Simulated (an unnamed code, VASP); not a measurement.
# Nb (bcc): VASP beside the unnamed code, part 2 of 2

One calculation is typed for both programs; each brings its own data sets. How far apart do they land? The cell is taken from a series of runs on this material, whose earlier steps may have relaxed, scaled, displaced or heated it; both programs get it as it stands.

VASP 6.6.1 and the unnamed code.

So far. Step 2 (VASP: single point, r2SCAN0): The run ends at a pressure of -3.74 GPa.

### 3. The unnamed code: single point, r2SCAN0

Level of this step: the unnamed code beside VASP: Kohn-Sham DFT, plane waves, r2SCAN0 (unnamed code).

The unnamed code runs on its default PAW (the set named soft_2) files.

The same cell, functional, mesh and smearing now go to the unnamed code.

input.yaml

```yaml
crystal:
  lattice:
    - [-1.6509210365, 1.6509210365, 1.6509210365]
    - [1.6509210365, -1.6509210365, 1.6509210365]
    - [1.6509210365, 1.6509210365, -1.6509210365]
  atoms:
    - { symbol: Nb, position: [0.0, 0.0, 0.0] }
basis:
  ecutwfc: 500
  xc_grid: 2
hamiltonian:
  xc: r2scan0
kpoints:
  mp_grid: { grid: [9, 9, 9] }
scf:
  occupations: { method: fermi_dirac, width: 0.05 }
  max_iter: 150
output:
  forces: true
  stress: true
checkpoint:
  write: "../Nb.r2scan0.run"
  compress: false
  write_wavefunctions: false
  write_every: 100000
```

Run with:

```console
$ dft run input.yaml --threads 8 --pin off --max-ram 13189MiB --backend cpu --events-out ev --progress --plain --runs-dir out
```

Numbers of over 12 decimals in the logs are rounded to 6 here.

The program printed:

```text
Warning: output.stress: scf.convergence.dr2_threshold = 1e-7 eV (the SCF's general default) is looser than the 1e-10 eV advised for a printed stress (1e-10 eV for each atom of the cell: 1). What an SCF threshold leaves in a stress goes as its square root, and in the free energy as the threshold itself, and one threshold admits the most on a small cell: [figures from the program's tests cut] Set scf.convergence.dr2_threshold to 1e-10 eV or tighter. The threshold is an SCF's pass mark: one that does not reach it within its budget of iterations ends unconverged, or closes short of it on a stop that the run arms, and scf.convergence.dr2_threshold's page says what that costs each kind of run
Warning: output.stress: scf.exx.energy_threshold = 1e-6 eV is looser than the 1e-8 eV advised for a stress under a hybrid functional (1e-8 eV for each atom of the cell: 1). Every SCF of the exchange loop can meet its threshold on dr2 while the loop round them stops early: no threshold on dr2 bounds what that leaves in the stress. Set scf.exx.energy_threshold to 1e-8 eV or tighter. The threshold is the loop's pass mark: a loop that does not reach it within its budget of cycles ends unconverged, and scf.exx.energy_threshold's page has the law
Engine: dft, x86_64-unknown-linux-gnu
Pseudopotentials: kind: paw
Pseudopotential: Nb, paw, valence charge 13, recommended cutoff 500 eV (meta_gga), Nb.paw
Functional definition: r2SCAN0
  parameter a = 0.25
  parameter k0 = 0.174
  parameter k1 = 0.065
  parameter a1 = 4.9479
  exchange = (1 - a)*r2scan_x(k0 = k0, k1 = k1, a1 = a1) + a*exact_x
  correlation = r2scan_c
Crystal: 1 atoms, lattice volume = 17.999 Å³
Basis set: ecut = 500 eV, 459 PW (Γ), exchange–correlation on 48×48×48 points (8 copies of the dense FFT grid, shifted against one another)
Bands: 11, of which v1, the nominal top of the filled ones, is band 7 counted from 1 (6 counted from 0)
Symmetry: 48 space group operations
Space group: Im-3m (ITA 229), of the structure as read, at distance tolerance 2.6e-5 Å
k-points: 35 of 729
Non-local potential: Nb, projectors of the file, l = 0: 3, l = 1: 2, l = 2: 2, l = 3: 1
PAW form: soft (Blöchl's): semilocal exchange-correlation on the pseudo side does not see the compensation charge
PAW frozen core: Nb, regenerated for the run's functional, and the local potential with it (the file was generated under x = pbe(κ = 0.804, μ = 0.219515), c = pbe(β = 0.066725))
PAW one-centre angular grid: Nb, 590 points (default); XC on 160 Gauss nodes
Initial density: superposition of atomic densities (neutral atoms: chi_scale 0, normalization atom), corrected by the library's trained network
Initial wavefunctions: pseudopotential atomic-orbital guess
Functional: x = r2scan, c = r2scan; τ floored in thin density (d = 2e-4 eV/Å³), warm-up for x = 0.75 r2scan + 0.25 exact, c = r2scan; τ floored in thin density (d = 2e-4 eV/Å³)
SCF iter   1: F=—  HF=-4563.650110 eV  |F-HF|=—  |Δ(HF+E_count)|=         —  Δρ=1.11e-2  dr2=1.78e-2  dr2_τ=9.09e-3  ethr=1.77e-3  ⟨swp⟩=6.8  Hψ=1545  notcnv=0
preconditioner: auto → none  [metal: Δε(μ)=0.055 eV  Ē_g=8.078 eV  σ=0.050 eV  W_gap=0.26  n_scr=0 (ndim 8)  ℏωp=19.6 eV  f_vac=0.000  D(μ)=1.39/eV (n_scr^D=12)]
iter 2 solved again at ethr=5.91e-6 eV; its pass at ethr=1.37e-4 eV (dr2=7.68e-4 eV) is discarded
SCF iter   2: F=—  HF=-4563.646412 eV  |F-HF|=—  |Δ(HF+E_count)|=   3.70e-3  Δρ=3.67e-3  dr2=7.38e-4  dr2_τ=5.81e-4  ethr=5.91e-6  ⟨swp⟩=2.8  Hψ=1563  notcnv=0
SCF iter   3: F=—  HF=-4563.646752 eV  |F-HF|=—  |Δ(HF+E_count)|=   3.39e-4  Δρ=1.44e-3  dr2=1.05e-4  dr2_τ=1.96e-5  ethr=5.68e-6  ⟨swp⟩=2.0  Hψ=623  notcnv=0
SCF iter   4: F=—  HF=-4563.646841 eV  |F-HF|=—  |Δ(HF+E_count)|=   8.91e-5  Δρ=8.87e-5  dr2=8.28e-7  dr2_τ=2.01e-7  ethr=8.05e-7  ⟨swp⟩=2.9  Hψ=696  notcnv=0
SCF iter   5: F=—  HF=-4563.646841 eV  |F-HF|=—  |Δ(HF+E_count)|=   8.11e-8  Δρ=2.14e-5  dr2=7.01e-8  dr2_τ=2.25e-8  ethr=6.37e-9  ⟨swp⟩=3.0  Hψ=829  notcnv=0
SCF iter   6: F=—  HF=-4563.646841 eV  |F-HF|=—  |Δ(HF+E_count)|=   1.38e-8  Δρ=2.87e-6  dr2=1.13e-9  dr2_τ=1.72e-10  ethr=5.39e-10  ⟨swp⟩=3.0  Hψ=751  notcnv=0
SCF iter   7: F=-4563.646841 eV  HF=-4563.646841 eV  |F-HF|=3.64e-12  |Δ(HF+E_count)|=  1.73e-10  Δρ=4.01e-7  dr2=1.61e-11  dr2_τ=5.20e-12  ethr=8.70e-12  ⟨swp⟩=3.0  Hψ=796  notcnv=0
SCF 1 converged in 7 iterations: F = -4563.646841 eV  dr2 = 1.61e-11
  greatest PAW one-centre occupation: 1.000 electrons in one spin orbital (limit 2), on the Nb atom at site 0 (counted from 0), in its partial waves of l = 0
Initial density: handed on by an earlier stage of this run
Initial wavefunctions: those handed on with the density
Functional: x = 0.75 r2scan + 0.25 exact, c = r2scan; τ floored in thin density (d = 2e-4 eV/Å³)
Frozen-core exchange: fock
iter 1 solved again at ethr=1.21e-4 eV; its pass at ethr=1.00e-1 eV (dr2=1.57e-2 eV) is discarded
SCF iter   1: F=—  HF=-4562.526767 eV  |F-HF|=—  |Δ(HF+E_count)|=         —  Δρ=8.95e-3  dr2=1.88e-2  dr2_τ=1.17e-3  ethr=1.21e-4  ⟨swp⟩=3.7  Hψ=1624  notcnv=0
preconditioner: auto → none  [metal: Δε(μ)=0.102 eV  Ē_g=9.711 eV  σ=0.050 eV  W_gap=0.40  n_scr=0 (ndim 8)  ℏωp=19.6 eV  f_vac=0.000  D(μ)=0.66/eV (n_scr^D=0)]
[...]
SCF 2 converged in 5 iterations: F = -4562.518942 eV  dr2 = 5.97e-9
hybrid outer 1: dexx = +6.829e-3 eV, tail = 3.35e-3 eV
Frozen-core exchange: fock
SCF iter   1: F=—  HF=-4562.527046 eV  |F-HF|=—  |Δ(HF+E_count)|=         —  Δρ=1.16e-3  dr2=3.36e-4  dr2_τ=1.03e-5  ethr=1.29e-4  ⟨swp⟩=2.7  Hψ=801  notcnv=0
preconditioner: auto → none  [insulator: Δε(μ)=0.163 eV  Ē_g=9.667 eV  σ=0.050 eV  W_gap=0.50  n_scr=0 (ndim 8)  ℏωp=19.6 eV  f_vac=0.000  D(μ)=0.45/eV (n_scr^D=0)]
SCF iter   2: F=—  HF=-4562.526946 eV  |F-HF|=—  |Δ(HF+E_count)|=   1.00e-4  Δρ=1.10e-4  dr2=7.97e-5  dr2_τ=2.65e-7  ethr=1.94e-6  ⟨swp⟩=2.9  Hψ=684  notcnv=0
SCF iter   3: F=-4562.527315 eV  HF=-4562.527318 eV  |F-HF|=2.69e-6  |Δ(HF+E_count)|=   3.72e-4  Δρ=2.18e-4  dr2=7.87e-6  dr2_τ=1.07e-6  ethr=4.43e-9  ⟨swp⟩=4.2  Hψ=1209  notcnv=0
SCF 3 stopped early in 3 iterations: F = -4562.527315 eV  dr2 = 7.87e-6
hybrid outer 2: dexx = +4.406e-4 eV, tail = 1.34e-4 eV, Δε = 1.34e-1 eV (about 1.17e-2 eV left of the loop's levels)
Frozen-core exchange: fock
SCF iter   1: F=—  HF=-4562.527209 eV  |F-HF|=—  |Δ(HF+E_count)|=         —  Δρ=5.47e-5  dr2=3.79e-6  dr2_τ=2.61e-8  ethr=7.07e-7  ⟨swp⟩=3.1  Hψ=807  notcnv=0
preconditioner: auto → none  [insulator: Δε(μ)=0.235 eV  Ē_g=9.664 eV  σ=0.050 eV  W_gap=0.54  n_scr=0 (ndim 8)  ℏωp=19.6 eV  f_vac=0.000  D(μ)=0.41/eV (n_scr^D=0)]
SCF iter   2: F=—  HF=-4562.527209 eV  |F-HF|=—  |Δ(HF+E_count)|=   3.61e-8  Δρ=2.24e-5  dr2=3.61e-6  dr2_τ=3.08e-8  ethr=1.51e-9  ⟨swp⟩=3.0  Hψ=779  notcnv=0
SCF iter   3: F=—  HF=-4562.527331 eV  |F-HF|=—  |Δ(HF+E_count)|=   1.22e-4  Δρ=1.85e-5  dr2=6.69e-8  dr2_τ=1.43e-9  ethr=2.45e-10  ⟨swp⟩=3.9  Hψ=935  notcnv=0
SCF iter   4: F=—  HF=-4562.527331 eV  |F-HF|=—  |Δ(HF+E_count)|=   1.43e-8  Δρ=1.07e-6  dr2=2.41e-8  dr2_τ=4.88e-11  ethr=2.45e-10  ⟨swp⟩=3.0  Hψ=692  notcnv=0
SCF iter   5: F=-4562.527332 eV  HF=-4562.527332 eV  |F-HF|=1.34e-9  |Δ(HF+E_count)|=   1.99e-7  Δρ=4.19e-6  dr2=4.44e-9  dr2_τ=1.20e-10  ethr=1.00e-12  ⟨swp⟩=4.3  Hψ=1041  notcnv=0
SCF 4 converged in 5 iterations: F = -4562.527332 eV  dr2 = 4.44e-9
  Residual-converged pass: ⟨swp⟩=1.9  Hψ=446  notcnv=0  max |occ|·‖R‖ = 2.4e-6 eV (tolerance 2.4e-6 eV)  dr2=4.44e-9  dr2_τ=1.20e-10  dr2_onsite=6.43e-11  max |Δocc| = 1.4e-13
hybrid outer 3: dexx = +7.275e-7 eV, tail = 2.55e-7 eV, Δε = 1.39e-2 eV (about 6.47e-4 eV left of the loop's levels)
Frozen-core exchange: fock
SCF iter   1: F=—  HF=-4562.527332 eV  |F-HF|=—  |Δ(HF+E_count)|=         —  Δρ=4.85e-6  dr2=4.03e-9  dr2_τ=1.82e-10  ethr=1.03e-9  ⟨swp⟩=5.0  Hψ=994  notcnv=0
preconditioner: auto → none  [insulator: Δε(μ)=0.235 eV  Ē_g=9.664 eV  σ=0.050 eV  W_gap=0.54  n_scr=0 (ndim 8)  ℏωp=19.6 eV  f_vac=0.000  D(μ)=0.40/eV (n_scr^D=0)]
SCF iter   2: F=-4562.527332 eV  HF=-4562.527332 eV  |F-HF|=9.09e-13  |Δ(HF+E_count)|=   1.17e-9  Δρ=5.69e-7  dr2=6.34e-10  dr2_τ=5.64e-12  ethr=2.61e-11  ⟨swp⟩=2.9  Hψ=685  notcnv=0
SCF 5 converged in 2 iterations: F = -4562.527332 eV  dr2 = 6.34e-10
  Residual-converged pass: ⟨swp⟩=2.9  Hψ=670  notcnv=0  max |occ|·‖R‖ = 2.4e-6 eV (tolerance 2.4e-6 eV)  dr2=6.35e-10  dr2_τ=8.91e-12  dr2_onsite=9.61e-12  max |Δocc| = 1.1e-13
hybrid outer 4: dexx = +1.116e-9 eV, tail = 1.30e-9 eV, Δε = 1.74e-4 eV (about 9.52e-5 eV left of the loop's levels), ΔF = 3.88e-30 eV/Å (tail inf)
hybrid SCF converged: 4 outer / 15 inner (+7 warm-up), last move |dexx| = 1.12e-9 eV, tail = 1.30e-9 eV
Stability not checked: this state was not tested for a lower state beside it, because the functional holds exact exchange (a hybrid, or Hartree-Fock), whose exchange loop this test does not read (fock_operator; see scf.lower_state_search)
Free energy (F): -4562.527332 eV
Frozen-core exchange: fock
Harris-Foulkes:  -4562.527332 eV  (|F-HF|=9.09e-13)
Internal energy: -4562.524131 eV  (E = F + TS)
E sigma→0 (E₀):  -4562.525731 eV
Entropy (-TS):   -0.003201 eV (-3.201 meV/atom)
Fermi energy:    17.610017 eV
--- Per-component energies (eV) ---
  E_band       = -104.810106
  E_kinetic    = 393.479578
  E_local      = -685.836859  (includes V_loc(G=0)·N_el)
  E_nonlocal   = 117.888971
  E_hartree    = 211.875753
  E_xc         = -131.631292
  E_vxc        = -180.492606  (∫ρ·V_xc dr)
  E_exx        = -41.279735  (= α·E_x^exact, valence–valence)
  E_paw        = -3085.393068  (= ΣΔE_a)
  E_vpaw       = -101.159555  (= ΣTr[D̂ρ^β])
  E_aug_tail   = 0.000004  (compensation charges beyond the density's cutoff)
  E_vtau       = 10.118321  (kinetic-family band-sum trace: ∫τ·v_τ [+ j·A + Jᵃ·Aᵃ] dr)
  E_ewald      = -1341.102979
  E_core_change = -0.524503  (= ΣΔE_core)
  E_smearing   = -0.003201  (= −TS)
  E_closure    = 0.000000  (closes the sum)
  Σ components = -4562.527332   (vs F -4562.527332, Δ=9.09e-13)
--- Forces (eV/Å), atoms counted from 1 ---
  atom   1  Nb     0.00000000    -0.00000000     0.00000000
  max |Σ_I F_I| component: 3.75e-30 eV/Å
--- Stress (GPa, compression-positive) ---
       -2.923856       0.000000      -0.000000
       -0.000000      -2.923856       0.000000
       -0.000000       0.000000      -2.923856
  P = ⅓ Tr σ = -2.9239 GPa (-29.239 kbar)
--- Band table (eV; the first three rows and the last of 35) ---
  k-point 0: bands = ["-42.1751", "-15.4300", "-15.4300", "-15.4300", "10.0564", "18.7030", "18.7030", "18.7030", "22.3816"]
  k-point 1: bands = ["-42.1411", "-15.6354", "-15.4903", "-15.4318", "10.6383", "18.1279", "18.4089", "19.2342", "21.8705"]
  k-point 2: bands = ["-42.0538", "-16.1349", "-15.6389", "-15.4342", "12.0309", "16.7047", "17.3852", "20.8080", "21.6178"]
  k-point 34: bands = ["-41.6855", "-16.5087", "-16.4688", "-16.4688", "13.0037", "13.0798", "23.7214", "23.7214", "24.4697"]
  guard bands above this table: 2 of the run's 11 bands. The solve was not asked for them (output.publish_guard_bands: true or output.eigenvalues: true publishes all)
```

Elapsed: 7.8 s, on 8 threads of Intel Xeon 6975P-C (Granite Rapids), shared host.

The run ends at a pressure of -2.92 GPa.

### 4. Side by side

Known differences besides the potentials themselves: exact exchange at q = 0 is treated differently, which shows on coarse meshes; VASP keeps PBE cores, the unnamed code makes them for the functional; the cutoff is 500 eV in the unnamed code and 400 eV in VASP; VASP takes a coarser grid for exact exchange (PRECFOCK = Fast). Total energies have different zeros and are not compared.

The two programs side by side:

```csv
quantity,unnamed code,VASP,difference
pressure (GPa),-2.92,-3.74,+0.82
```

### 5. Summary of results

| Item | Value |
| --- | --- |
| difference in pressure (single point, r2SCAN0) | 0.82 GPa |

What this shows: The difference in pressure is 0.82 GPa (single point, r2SCAN0), within the 1 GPa picked in this series as the mark of a large difference. Such differences can come from data sets, numerical settings and the points named under the comparisons, not from the functional's error against experiment.

[Lines on the potential files, build, host, timing and source positions are cut from VASP's logs without a mark.]

[Logs are printed without paths, hosts, clocks, repeated set-up lines and the standing remarks that a program may print on its own settings, such as how far it seeks lower states.]

[Hosts, paths, dates, database ids (printed as entryN), source tags and the programs' standing remarks are cut or masked in the printed files.]

[VASP runs that did not converge can be left out without a line of their own.]
